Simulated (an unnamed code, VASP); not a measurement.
# K2BeF4 (Pnma) in two plane-wave programs, part 3 of 3

Wanted: the spread between two codes on one cell, functional and k mesh. Of the first pair: The structure shown is the start of the unnamed-code relaxation below; VASP solves that cell, so the two are compared at the walk's first step.

VASP 6.6.1 and the unnamed code.

So far. Step 3 (VASP: single point, PBEsol, start cell, pair 1): The run ends at a pressure of 0.53 GPa, with forces up to 0.085 eV/Å.

## 6. VASP: single point, PBEsol, relaxed cell, pair 2

Level of this step: PBEsol; plane waves and PAW (K_sv, Be, F) (VASP).

The same cell, functional, mesh and smearing now go to VASP, with its own data sets.

INCAR

```
SYSTEM = K2BeF4
PREC = Accurate
ENCUT = 600
EDIFF = 1E-06
NELM = 120
ISMEAR = -1
SIGMA = 0.01
LREAL = .FALSE.
ALGO = Normal
GGA = PS
NBANDS = 116
LORBIT = 11
LWAVE = .FALSE.
LCHARG = .FALSE.
ISIF = 2
LASPH = .TRUE.
GGA_COMPAT = .FALSE.
EFERMI = MIDGAP
KPAR = 4
```

POSCAR

```
K2BeF4
1.0
    7.2659225470      0.0000000000      0.0000000000
    0.0000000000      5.6460706412      0.0000000000
    0.0000000000      0.0000000000      9.8610353943
K Be F
8 4 16
Direct
    0.4885697590      0.2500000000      0.8083168364
    0.5114302410      0.7500000000      0.1916831636
    0.0114302410      0.7500000000      0.3083168364
    0.9885697590      0.2500000000      0.6916831636
    0.6576852120      0.2500000000      0.4108521513
    0.3423147880      0.7500000000      0.5891478487
    0.8423147880      0.7500000000      0.9108521513
    0.1576852120      0.2500000000      0.0891478487
    0.7320747599      0.2500000000      0.0798687374
    0.2679252401      0.7500000000      0.9201312626
    0.7679252401      0.7500000000      0.5798687374
    0.2320747599      0.2500000000      0.4201312626
    0.8076032751      0.4744751493      0.1523160401
    0.1923967249      0.9744751493      0.8476839599
    0.6923967249      0.9744751493      0.6523160401
    0.3076032751      0.4744751493      0.3476839599
    0.3076032751      0.0255248507      0.3476839599
    0.6923967249      0.5255248507      0.6523160401
    0.1923967249      0.5255248507      0.8476839599
    0.8076032751      0.0255248507      0.1523160401
    0.0195632686      0.2500000000      0.4175656987
    0.9804367314      0.7500000000      0.5824343013
    0.4804367314      0.7500000000      0.9175656987
    0.5195632686      0.2500000000      0.0824343013
    0.3099008157      0.2500000000      0.5681847435
    0.6900991843      0.7500000000      0.4318152565
    0.1900991843      0.7500000000      0.0681847435
    0.8099008157      0.2500000000      0.9318152565
```

KPOINTS

```
Automatic mesh
0
Gamma
4 5 3
0 0 0
```

PAW data sets: K_sv, Be and F (PBE family, release 64).

Command:

```sh
$ mpirun -np 4 vasp_std
```

The program printed:

```text
[banner, memory and clock lines left out]
running    4 mpi-ranks, on    1 nodes
[...]
[... a notice as in an earlier step ...]

 [... a notice as in an earlier step ...]

 LDA part: xc-table for (Slater+PW92), standard interpolation
 POSCAR, INCAR and KPOINTS ok, starting setup
[...]
entering main loop
       N       E                     dE             d eps       ncg     rms          rms(c)
DAV:   1     0.185546713117E+04    0.18555E+04   -0.11063E+05  4176   0.179E+03
DAV:   2    -0.538856650483E+01   -0.18609E+04   -0.18156E+04  4848   0.477E+02
DAV:   3    -0.144571169168E+03   -0.13918E+03   -0.13864E+03  5024   0.129E+02
DAV:   4    -0.152911738137E+03   -0.83406E+01   -0.83202E+01  6768   0.240E+01
[...]
DAV:  15    -0.142423661453E+03   -0.18753E-05   -0.42610E-05  4592   0.250E-02    0.114E-02
DAV:  16    -0.142423659301E+03    0.21516E-05   -0.11157E-05  4160   0.142E-02    0.337E-03
DAV:  17    -0.142423659418E+03   -0.11630E-06   -0.42827E-06  3960   0.778E-03
   1 F= -.14242366E+03 E0= -.14242366E+03  d E =0.000000E+00
```

From OUTCAR (step 6):

```text
  Total        0.2466013      0.1142202      0.0834701      0.0000000      0.0000000      0.0000000
  in kB        0.9766668      0.4523701      0.3305840      0.0000000      0.0000000      0.0000000
  external PRESSURE =       0.5865403 kB  Pullay stress =       0.0000000 kB

 POSITION                                       TOTAL-FORCE (eV/Angst)
 -----------------------------------------------------------------------------------
      3.54991      1.41152      7.97084        -0.002622      0.000000     -0.011925
      3.71601      4.23455      1.89019         0.002622      0.000000      0.011925
      0.08305      4.23455      3.04032         0.002622     -0.000000     -0.011925
      7.18287      1.41152      6.82071        -0.002622      0.000000      0.011925
      4.77869      1.41152      4.05143        -0.002917      0.000000     -0.001905
      2.48723      4.23455      5.80961         0.002917      0.000000      0.001905
      6.12019      4.23455      8.98195         0.002917      0.000000     -0.001905
      1.14573      1.41152      0.87909        -0.002917      0.000000      0.001905
      5.31920      1.41152      0.78759         0.002598      0.000000      0.005320
      1.94672      4.23455      9.07345        -0.002598     -0.000000     -0.005320
      5.57969      4.23455      5.71811        -0.002598      0.000000      0.005320
      1.68624      1.41152      4.14293         0.002598      0.000000     -0.005320
      5.86798      2.67892      1.50199         0.021430      0.043173      0.024533
      1.39794      5.50196      8.35904        -0.021430      0.043173     -0.024533
[...]
-----------------------------------------------------------------------------------
    total drift:                                0.000000      0.000000     -0.000000

  FREE ENERGIE OF THE ION-ELECTRON SYSTEM (eV)
  ---------------------------------------------------
  free  energy   TOTEN  =      -142.4236594176 eV

  energy  without entropy=     -142.4236594176  energy(sigma->0) =     -142.42365942

[... 1 part as in an earlier step ...]

[... 2 further parts left out ...]
[key lines of the parts left out:]
E-fermi :   0.8429
```

The run ends at a pressure of 0.06 GPa, with forces up to 0.055 eV/Å.

## 7. Differences

What differs besides the data sets and the points named for the pairs above, as far as they apply: the cutoff is 420 eV in the unnamed code and 600 eV in VASP; the unnamed code's pressure holds a Pulay correction, VASP's none. Total energies have different zeros and are not compared.

The two programs side by side:

```csv
quantity,unnamed code,VASP,difference
pressure (GPa),0.01,0.06,-0.05
gap on the k mesh (eV),7.080,7.069,+0.011
```

Forces on 7 of the 28 atoms, those with the largest forces and the largest differences (eV/Å; atoms numbered as in POSCAR):

```csv
atom,"unnamed code x, y, z","VASP x, y, z"
F13,"0.000, 0.001, -0.002","0.021, 0.043, 0.025"
F14,"0.000, 0.001, 0.002","-0.021, 0.043, -0.025"
F15,"0.000, 0.001, -0.002","-0.021, 0.043, 0.025"
F21,"0.001, 0.000, 0.005","-0.055, 0.000, -0.001"
F22,"-0.001, 0.000, -0.005","0.055, 0.000, 0.001"
F23,"-0.001, 0.000, 0.005","0.055, 0.000, -0.001"
F24,"0.001, 0.000, -0.005","-0.055, 0.000, 0.001"
```

The forces differ by 24 meV/Å r.m.s., where the r.m.s. force is 0.002 eV/Å in the unnamed code and 0.024 eV/Å in VASP: the atoms lie near their places of rest in the unnamed code, so a percentage would say little (all taken over all components). A gap on the mesh is an upper bound, since the band edges may lie between its points.

## 8. Summary of results

* r.m.s. force difference (single point, PBEsol, start cell, pair 1): 25 meV/Å
* r.m.s. force difference (single point, PBEsol, relaxed cell, pair 2): 24 meV/Å

The r.m.s. force difference is 25 meV/Å (single point, PBEsol, start cell, pair 1), beyond the 12 meV/Å picked in this series as the mark of a large difference. What causes the difference of the single point, PBEsol, start cell, pair 1 pair stays open here. What causes the difference of the single point, PBEsol, relaxed cell, pair 2 pair stays open here. How closely two codes agree says nothing of how well the functional describes the real material.

[Lines on the potential files, build, host, timing and source positions are cut from VASP's logs without a mark.]

[Logs are printed without paths, hosts, clocks, repeated set-up lines and the standing remarks that a program may print on its own settings, such as how far it seeks lower states.]

[Hosts, paths, dates, database ids (printed as entryN), source tags and the programs' standing remarks are cut or masked in the printed files.]

[VASP runs that did not converge can be left out without a line of their own.]
